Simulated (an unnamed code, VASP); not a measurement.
# TiSe2: VASP beside the unnamed code

One calculation is typed for both programs; each brings its own data sets and cutoff. How far apart do they land? The cell comes out of the VASP series on this material, whose earlier steps may have relaxed, scaled or displaced it; both programs get it as it stands.

Calculated with the unnamed code; plane waves, with VASP 6.6.1 beside it; relaxation of cell and atoms at PBEsol.

**1. The starting structure**

Symmetry: P-3m1, No. 164, trigonal system. Conventional cell: a = 3.475 Å, b = 3.475 Å, c = 5.951 Å, α = 90.00°, β = 90.00°, γ = 120.00°. Nearest to Se lie 3 Ti at 2.53 Å. Nearest to Ti lie 6 Se at 2.53 Å. Farther neighbours and most contacts between anions are not listed.

**2. The unnamed code: relaxation of cell and atoms, PBEsol**

The unnamed code runs on its default PAW (the set named soft_2) files.

The relaxed volume is the usual yardstick between codes: its relative difference is about their pressure difference at one cell divided by the bulk modulus.

The input, input.yaml:

```yaml
crystal:
  lattice:
    - [3.4750568057, 0.0, 0.0]
    - [-1.7375284029, 3.0094874734, 0.0]
    - [0.0, 0.0, 5.9509891351]
  atoms:
    - { symbol: Se, position: [0.6666666667, 0.3333333333, 0.7397789907] }
    - { symbol: Se, position: [0.3333333333, 0.6666666667, 0.2602210093] }
    - { symbol: Ti, position: [0.0, 0.0, 0.0] }
hamiltonian:
  xc: pbesol
  pseudopotentials: { kind: paw }
kpoints:
  mp_grid: { grid: [16, 16, 8] }
scf:
  occupations: { method: methfessel_paxton, width: 0.15 }
relax:
  f_tol: 0.01
  max_steps: 60
  cell: { stress_tol: 0.05 }
output:
  forces: true
  stress: true
```

Started as:

```console
> dft run input.yaml --threads 4 --pin off --max-ram 9216MiB --backend cpu --events-out ev --progress --plain --runs-dir out
```

Numbers of over 12 decimals in the logs are rounded to 6 here.

Output:

```text
Engine: dft, x86_64-unknown-linux-gnu
Pseudopotentials: kind: paw
Pseudopotential: Se, paw, valence charge 16, recommended cutoff 420 eV (normal), Se.paw
Pseudopotential: Ti, paw, valence charge 12, recommended cutoff 420 eV (normal), Ti.paw
Functional definition: PBEsol
  exchange = pbesol_x
  correlation = pbesol_c
Crystal: 3 atoms, lattice volume = 62.236 Å³
Basis set: ecut = 420 eV, 1213 PW (Γ), exchange–correlation on 48×48×80 points (8 copies of the dense FFT grid, shifted against one another)
Bands: 27, of which v1, the nominal top of the filled ones, is band 22 counted from 1 (21 counted from 0)
Symmetry: 12 space group operations
Space group: P-3m1 (ITA 164), of the structure as read, at distance tolerance 4.0e-5 Å
k-points: 213 of 2048
Non-local potential: Se, projectors of the file, l = 0: 2, l = 1: 2, l = 2: 3, l = 3: 1
Non-local potential: Ti, projectors of the file, l = 0: 3, l = 1: 2, l = 2: 3, l = 3: 1
PAW form: soft (Blöchl's): semilocal exchange-correlation on the pseudo side does not see the compensation charge
PAW frozen core: Se, regenerated for the run's functional, and the local potential with it (the file was generated under x = pbe(κ = 0.804, μ = 0.219515), c = pbe(β = 0.066725))
PAW frozen core: Ti, regenerated for the run's functional, and the local potential with it (the file was generated under x = pbe(κ = 0.804, μ = 0.219515), c = pbe(β = 0.066725))
PAW one-centre angular grid: Se, 590 points (default); XC on 64 Gauss nodes
PAW one-centre angular grid: Ti, 590 points (default); XC on 64 Gauss nodes
Initial density: superposition of atomic densities (neutral atoms: chi_scale 0, normalization atom), corrected by the library's trained network
Initial wavefunctions: pseudopotential atomic-orbital guess
Functional: x = pbesol(κ = 0.804, μ = 0.123457), c = pbesol(β = 0.046)
SCF iter   1: F=—  HF=-13325.744253 eV  |F-HF|=—  |Δ(HF+E_count)|=         —  Δρ=5.15e-3  dr2=2.33e-2  ethr=1.77e-3  ⟨swp⟩=5.0  Hψ=20673  notcnv=0
preconditioner: auto → LDOS  [metal: Δε(μ)=0.008 eV  Ē_g=7.391 eV  σ=0.150 eV  W_gap=0.04  n_scr=22 (ndim 8)  ℏωp=18.8 eV  f_vac=0.022  D(μ)=0.93/eV (n_scr^D=2)  β→1.0]
SCF iter   2: F=—  HF=-13325.746701 eV  |F-HF|=—  |Δ(HF+E_count)|=   2.45e-3  S|Δr|=    0.00e0  Δρ=6.34e-3  dr2=4.63e-2  ethr=5.30e-5  ⟨swp⟩=2.3  Hψ=13037  notcnv=0  defer=39
SCF iter   3: F=—  HF=-13325.741317 eV  |F-HF|=—  |Δ(HF+E_count)|=   5.38e-3  S|Δr|=    0.00e0  Δρ=9.30e-4  dr2=1.37e-3  ethr=5.30e-5  ⟨swp⟩=2.1  Hψ=7927  notcnv=0  defer=39
SCF iter   4: F=—  HF=-13325.741157 eV  |F-HF|=—  |Δ(HF+E_count)|=   1.61e-4  S|Δr|=    0.00e0  Δρ=1.28e-4  dr2=2.37e-5  ethr=3.11e-6  ⟨swp⟩=2.0  Hψ=7101  notcnv=0  defer=39
SCF iter   5: F=—  HF=-13325.741170 eV  |F-HF|=—  |Δ(HF+E_count)|=   1.39e-5  S|Δr|=    0.00e0  Δρ=2.64e-5  dr2=4.09e-7  ethr=5.38e-8  ⟨swp⟩=2.0  Hψ=10187  notcnv=0  defer=39
SCF iter   6: F=-13325.741170 eV  HF=-13325.741170 eV  |F-HF|=6.41e-8  |Δ(HF+E_count)|=   1.71e-8  S|Δr|=    0.00e0  Δρ=1.03e-5  dr2=7.78e-8  ethr=2.27e-10  ⟨swp⟩=4.3  Hψ=20649  notcnv=0
SCF 1 converged in 6 iterations: F = -13325.741170 eV  dr2 = 7.78e-8
  greatest PAW one-centre occupation: 1.000 electrons in one spin orbital (limit 2), on the Se atom at site 1 (counted from 0), in its partial waves of l = 2
relax step   1: F+E_penalty+E_count = -13325.74117035 eV  Δ(F+E_penalty+E_count) = +0.000e0 eV  max|allowed force component| = 2.445e-2 eV/Å  Δτ_max = 0.0000 Å  P = -0.168 GPa  Ω = 62.236 Å³  (6 SCF iters, dr2 threshold 1.00e-7 eV, accepted)
[...]
relax step   2: F+E_penalty+E_count = -13325.74123054 eV  Δ(F+E_penalty+E_count) = -6.020e-5 eV  max|allowed force component| = 1.521e-2 eV/Å  Δτ_max = 0.0037 Å  P = +0.062 GPa  Ω = 62.209 Å³  energy of the carried Pulay correction = +2.852e-6 eV  (5 SCF iters, dr2 threshold 7.60e-8 eV, accepted)
[...]
relax step   3: F+E_penalty+E_count = -13325.74125363 eV  Δ(F+E_penalty+E_count) = -2.309e-5 eV  max|allowed force component| = 1.227e-3 eV/Å  Δτ_max = 0.0021 Å  P = +0.012 GPa  Ω = 62.167 Å³  energy of the carried Pulay correction = +7.322e-6 eV  (5 SCF iters, dr2 threshold 2.27e-8 eV, accepted)
[...]
relax step   4: F+E_penalty+E_count = -13325.74124623 eV  Δ(F+E_penalty+E_count) = +7.400e-6 eV  max|allowed force component| = 1.190e-3 eV/Å  Δτ_max = 0.0000 Å  P = +0.012 GPa  Ω = 62.167 Å³  stress off target by 1.69e-2 GPa  SCF on the basis re-selected at this cell (its energy is not comparable with the rows above)  (4 SCF iters)
basis re-selected at this cell: Δ(F+E_penalty+E_count) = +7.400e-6 eV, ΔP = +0.000 GPa vs the last step (what re-selecting the basis moved, of the pressure what is left beyond the Pulay correction that the steps carried, after the strain that the cell walked since its last selection, with what the two solves' SCF thresholds leave and, on support functions, any second-order correction that the steps lacked; it is no m [...]
SCF converged after 4 iterations
Stability not checked: this state was not tested for a lower state beside it, because cold or Methfessel-Paxton smearing, or corrected tetrahedra, fill the levels in a way that the test cannot read (fill_not_monotonic; see scf.lower_state_search)
Free energy (F): -13325.741246 eV
Harris-Foulkes:  -13325.741246 eV  (|F-HF|=3.64e-12)
Internal energy: -13325.741342 eV  (E = F + TS)
E sigma→0 (E₀):  -13325.741270 eV
Entropy (-TS):   0.000096 eV (0.032 meV/atom)
Fermi energy:    10.206886 eV
--- Per-component energies (eV) ---
  E_band       = -898.883801
  E_kinetic    = 510.507280
  E_local      = -5616.770030  (includes V_loc(G=0)·N_el)
  E_nonlocal   = -1177.438834
  E_hartree    = 2718.807564
  E_xc         = -304.873337
  E_vxc        = -319.681485  (∫ρ·V_xc dr)
  E_paw        = -4757.128754  (= ΣΔE_a)
  E_vpaw       = 266.885267  (= ΣTr[D̂ρ^β])
  E_aug_tail   = -0.001065  (compensation charges beyond the density's cutoff)
  E_ewald      = -4701.000451
  E_core_change = 2.156285  (= ΣΔE_core)
  E_smearing   = 0.000096  (= −TS)
  E_closure    = -0.000000  (closes the sum)
  Σ components = -13325.741246   (vs F -13325.741246, Δ=0.00e0)
--- Forces (eV/Å), atoms counted from 1 ---
  atom   1  Se     0.00000000    -0.00000000     0.00118956
  atom   2  Se    -0.00000000     0.00000000    -0.00118956
  atom   3  Ti     0.00000000    -0.00000000     0.00000000
  max |Σ_I F_I| component: 4.63e-18 eV/Å
--- Stress (GPa, compression-positive) ---
        0.016949      -0.000000       0.000000
       -0.000000       0.016949       0.000000
        0.000000       0.000000       0.002599
  P = ⅓ Tr σ = 0.0122 GPa (0.122 kbar)
--- Relaxed structure (3 steps of the walk, 3 accepted, 1 SCFs on fresh bases) ---
  F+E_penalty+E_count = -13325.74124623 eV   max|allowed force component| = 1.190e-3 eV/Å   (the final SCF, on the basis selected at the relaxed cell)
  cell:  # Å, volume = 62.1666 Å³
    - [3.472192, 2.8843669789623652e-11, 0]
    - [-1.736096, 3.007006, 0]
    - [0, 0, 5.954141]
  atoms:
    - { symbol: Se, position: [0.666667, 0.333333, 0.740049] }
    - { symbol: Se, position: [0.333333, 0.666667, 0.259951] }
    - { symbol: Ti, position: [0, 0, 0] }
```

It took 9.1 s on 4 threads of Intel Xeon Platinum 8488C (Sapphire Rapids), shared host; peak memory 0.66 GiB.

**3. VASP: relaxation of cell and atoms, PBEsol**

The same cell, functional, mesh and smearing now go to VASP, with its own data sets and cutoff.

Lines of VASP's logs that name or quote its potential files are left out.

The input, INCAR:

```
SYSTEM = TiSe2
PREC = Accurate
ENCUT = 520
EDIFF = 1E-07
NELM = 100
ISMEAR = 1
SIGMA = 0.15
LREAL = .FALSE.
ALGO = Normal
GGA = PS
NBANDS = 18
LASPH = .TRUE.
LORBIT = 11
LWAVE = .FALSE.
LCHARG = .FALSE.
KPAR = 4
IBRION = 2
NSW = 50
ISIF = 3
EDIFFG = -0.005
```

The input, POSCAR:

```
TiSe2
1.0
    3.4750568057      0.0000000000      0.0000000000
   -1.7375284029      3.0094874734      0.0000000000
    0.0000000000      0.0000000000      5.9509891351
Se Ti
2 1
Direct
    0.6666666667      0.3333333333      0.7397789907
    0.3333333333      0.6666666667      0.2602210093
    0.0000000000      0.0000000000      0.0000000000
```

The input, KPOINTS:

```
Automatic mesh
0
Gamma
16 16 8
0 0 0
```

Potentials, in the order of the species: Se and Ti_sv (PBE family, release 64).

Started as:

```console
> mpirun -np 4 vasp_std
```

Output:

```text
[banner, memory and clock lines left out]
running    4 mpi-ranks, on    1 nodes
 distrk:  each k-point on    1 cores,    4 groups
 distr:  one band on    1 cores,    1 groups

 POSCAR found type information on POSCAR SeTi
 POSCAR found :  2 types and       3 ions
|                                                                             |
|               ----> ADVICE to this user running VASP <----                  |
|                                                                             |
|     You enforced a specific xc type in the INCAR file but a different       |
|     [... a line on the potential file left out ...]
|     I HOPE YOU KNOW WHAT YOU ARE DOING!                                     |
|                                                                             |

 LDA part: xc-table for (Slater+PW92), standard interpolation
 POSCAR, INCAR and KPOINTS ok, starting setup
 FFT: planning ... GRIDC
 FFT: planning ... GRID_SOFT
 FFT: planning ... GRID
 WAVECAR not read
 entering main loop
       N       E                     dE             d eps       ncg     rms          rms(c)
DAV:   1     0.201829062363E+03    0.20183E+03   -0.11538E+04  7668   0.132E+03
DAV:   2    -0.234989597288E+01   -0.20418E+03   -0.19907E+03  8100   0.339E+02
DAV:   3    -0.216148822107E+02   -0.19265E+02   -0.18754E+02 11100   0.976E+01
DAV:   4    -0.223803268916E+02   -0.76544E+00   -0.76366E+00  9824   0.180E+01
DAV:   5    -0.224065802924E+02   -0.26253E-01   -0.26244E-01 11428   0.301E+00    0.127E+01
DAV:   6    -0.210275271063E+02    0.13791E+01   -0.32525E+01  8604   0.437E+01    0.106E+01
DAV:   7    -0.197371252586E+02    0.12904E+01   -0.21013E+01  9790   0.313E+01    0.490E+00
DAV:   8    -0.195045058174E+02    0.23262E+00   -0.27556E+00  8466   0.130E+01    0.192E+00
DAV:   9    -0.194600380676E+02    0.44468E-01   -0.32274E-01  8764   0.439E+00    0.434E-01
DAV:  10    -0.194609183826E+02   -0.88032E-03   -0.16280E-02  9634   0.102E+00    0.228E-01
DAV:  11    -0.194613577677E+02   -0.43939E-03   -0.12527E-02 11374   0.735E-01    0.206E-01
DAV:  12    -0.194606279812E+02    0.72979E-03   -0.39000E-03 10302   0.416E-01    0.318E-02
DAV:  13    -0.194606391919E+02   -0.11211E-04   -0.57563E-05  8588   0.657E-02    0.188E-02
DAV:  14    -0.194606339761E+02    0.52158E-05   -0.23381E-05 11552   0.327E-02    0.625E-03
DAV:  15    -0.194606336783E+02    0.29782E-06   -0.19520E-06  8858   0.780E-03    0.227E-03
DAV:  16    -0.194606336880E+02   -0.96984E-08   -0.18766E-07  6292   0.300E-03
   1 F= -.19460634E+02 E0= -.19460665E+02  d E =-.194606E+02
 curvature:   0.00 expect dE= 0.000E+00 dE for cont linesearch  0.000E+00
 trial: gam= 0.00000 g(F)=  0.203E-07 g(S)=  0.514E-05 ort = 0.000E+00 (trialstep = 0.100E+01)
 search vector abs. value=  0.516E-05
 reached required accuracy - stopping structural energy minimisation
```

Hardware: 4 MPI ranks of Intel Xeon Platinum 8488C (Sapphire Rapids), shared host.

OUTCAR, selected parts (step 3):

```text
ion  position               nearest neighbor table
   1  0.667  0.333  0.740-   3 2.53   3 2.53   3 2.53
   2  0.333  0.667  0.260-   3 2.53   3 2.53   3 2.53
   3  0.000  0.000  0.000-   1 2.53   2 2.53   1 2.53   2 2.53   1 2.53   2 2.53

  LATTYP: Found a hexagonal cell.
 ALAT       =     3.4750568057
 C/A-ratio  =     1.7124868651

 Subroutine GETGRP returns: Found 12 space group operations
 (whereof 12 operations were pure point group operations)

The static configuration has the point symmetry D_3d.

 Found    213 irreducible k-points:

   k-points           NKPTS =    213   k-points in BZ     NKDIM =    213   number of bands    NBANDS=     18

   dimension x,y,z NGX =    28 NGY =   28 NGZ =   48
   dimension x,y,z NGXF=    56 NGYF=   56 NGZF=   96

   ENCUT  =  520.0 eV  38.22 Ry    6.18 a.u.   6.46  6.46 11.06*2*pi/ulx,y,z

   NELECT =      24.0000    total number of electrons

 k-points in reciprocal lattice and weights: Automatic mesh
   0.00000000  0.00000000  0.00000000       0.000
   0.06250000  0.00000000  0.00000000       0.003
   0.12500000  0.00000000  0.00000000       0.003
   0.18750000 -0.00000000  0.00000000       0.003
   0.25000000  0.00000000  0.00000000       0.003
   0.31250000  0.00000000  0.00000000       0.003
   0.37500000 -0.00000000  0.00000000       0.003
   0.43750000  0.00000000  0.00000000       0.003
   0.50000000  0.00000000  0.00000000       0.001
[...]
0.37500000  0.25000000  0.50000000       0.003
   0.31250000  0.31250000  0.50000000       0.003

 average (electrostatic) potential at core
       1 -52.7756       2 -52.7756       3 -76.1757

 E-fermi :   5.1150

 k-point     1 :       0.0000    0.0000    0.0000
  band No.  band energies     occupation
    ...
      5      -9.0473      2.00000
      6      -7.5151      2.00000
      7      -0.5144      2.00000
      8       2.8946      2.00000
      9       2.8946      2.00000
     10       5.3652     -0.03993
     11       5.6324     -0.00001
     12       5.6324     -0.00001
     13       5.6801     -0.00000
     14       5.7717     -0.00000
    ...

 k-point     2 :       0.0625    0.0000    0.0000
  band No.  band energies     occupation
    ...
      6      -7.4982      2.00000
      7      -0.4543      2.00000
      8       2.7762      2.00000
      9       2.9071      2.00000
     10       5.0706      1.47705
     11       5.2771     -0.06323
     12       5.3582     -0.04413
     13       5.6509     -0.00001
     14       6.0386     -0.00000
     15       6.0858     -0.00000
    ...

 k-point     3 :       0.1250    0.0000    0.0000
  band No.  band energies     occupation
    ...
      7      -0.2770      2.00000
      8       2.4763      2.00000
      9       2.9393      2.00000
     10       4.1737      2.00000
     11       4.8658      2.04057
     12       5.2309      0.03449
     13       5.5922     -0.00007
     14       6.2151     -0.00000
     15       6.3683     -0.00000
     16       8.2176      0.00000
    ...

  Total       -0.0102428     -0.0102428      0.0104794      0.0000000      0.0000000      0.0000000
  in kB       -0.2636840     -0.2636840      0.2697751      0.0000000      0.0000000      0.0000000
  external PRESSURE =      -0.0858643 kB  Pullay stress =       0.0000000 kB

  energy-cutoff  :      520.00
  volume of cell :       62.24
      direct lattice vectors                 reciprocal lattice vectors
     3.475056806  0.000000000  0.000000000     0.287765080  0.166141246  0.000000000
    -1.737528403  3.009487473  0.000000000     0.000000000  0.332282493  0.000000000
     0.000000000  0.000000000  5.950989135     0.000000000  0.000000000  0.168039292

 POSITION                                       TOTAL-FORCE (eV/Angst)
 -----------------------------------------------------------------------------------
      1.73753      1.00316      4.40242        -0.000000     -0.000000     -0.000459
     -0.00000      2.00632      1.54857         0.000000      0.000000      0.000459
      0.00000      0.00000      0.00000         0.000000      0.000000     -0.000000
 -----------------------------------------------------------------------------------
    total drift:                               -0.000000      0.000000      0.000000

  FREE ENERGIE OF THE ION-ELECTRON SYSTEM (eV)
  ---------------------------------------------------
  free  energy   TOTEN  =       -19.4606336880 eV

  energy  without entropy=      -19.4607285506  energy(sigma->0) =      -19.46066531

 reached required accuracy - stopping structural energy minimisation

 total charge
# of ion       s       p       d       tot
------------------------------------------
    1        1.475   2.346   0.039   3.860
    2        1.475   2.346   0.039   3.860
    3        2.185   6.170   1.868  10.223
--------------------------------------------------
tot          5.135  10.861   1.947  17.943

[... 3 further parts left out ...]
```

CONTCAR:

```
TiSe2
   1.00000000000000
     3.4750568057000000    0.0000000000000000    0.0000000000000000
    -1.7375284029000000    3.0094874734000001    0.0000000000000000
     0.0000000000000000    0.0000000000000000    5.9509891351000004
  Se              Ti
     2     1
Direct
     0.6666666667000030    0.3333333332999970    0.7397789907000032
     0.3333333332999970    0.6666666667000030    0.2602210092999968
     0.0000000000000000    0.0000000000000000    0.0000000000000000
```

This run has no spin polarisation, although Ti can carry a moment. The run keeps the 12 symmetry operations of its start, so it cannot find a distortion of lower symmetry.

**4. Comparison**

Known differences besides the PAW data sets themselves: both relaxations stop at a tolerance, which leaves soft axes loose, and VASP keeps its plane-wave basis; the data sets hold 44 valence electrons in the unnamed code (default PAW (the set named soft_2) files) and 24 in VASP; the cutoff is 420 eV in the unnamed code and 520 eV in VASP; the unnamed code makes its cores anew for this functional, VASP keeps those of its PBE data sets; the unnamed code adds a Pulay correction to the stress that steers its cell, VASP none. Total energies have different zeros and are not compared.

The two programs side by side:

```
                                         quantity  unnamed  VASP  difference
                                      volume (Å³)   62.17  62.24     -0.11 %
edge a after relaxation, in the typed setting (Å)   3.472  3.475     -0.08 %
edge c after relaxation, in the typed setting (Å)   5.954  5.951     +0.05 %
```

The walks stopped with 0.01 GPa left in the unnamed code and -0.01 GPa in VASP; each walk ends within a tolerance, so the volume difference is uncertain by about these residues over the bulk modulus, most in soft cells.

**5. Summary of results**

| Quantity | Value |
| --- | --- |
| difference in volume (relaxation of cell and atoms, PBEsol) | -0.11 % |

In words: The difference in volume is -0.11 % (relaxation of cell and atoms, PBEsol), within the 1.2 % picked in this series as the mark of a large difference, as far as the stopping tolerances let one tell. How closely two codes agree says nothing of how well the functional describes the real material.

[Lines on the potential files, build, host, timing and source positions are cut from VASP's logs without a mark.]

[Logs are printed without paths, hosts, clocks, repeated set-up lines and the standing remarks that a program may print on its own settings, such as how far it seeks lower states.]

[Hosts, paths, dates, database ids (printed as entryN), source tags and the programs' standing remarks are cut or masked in the printed files.]
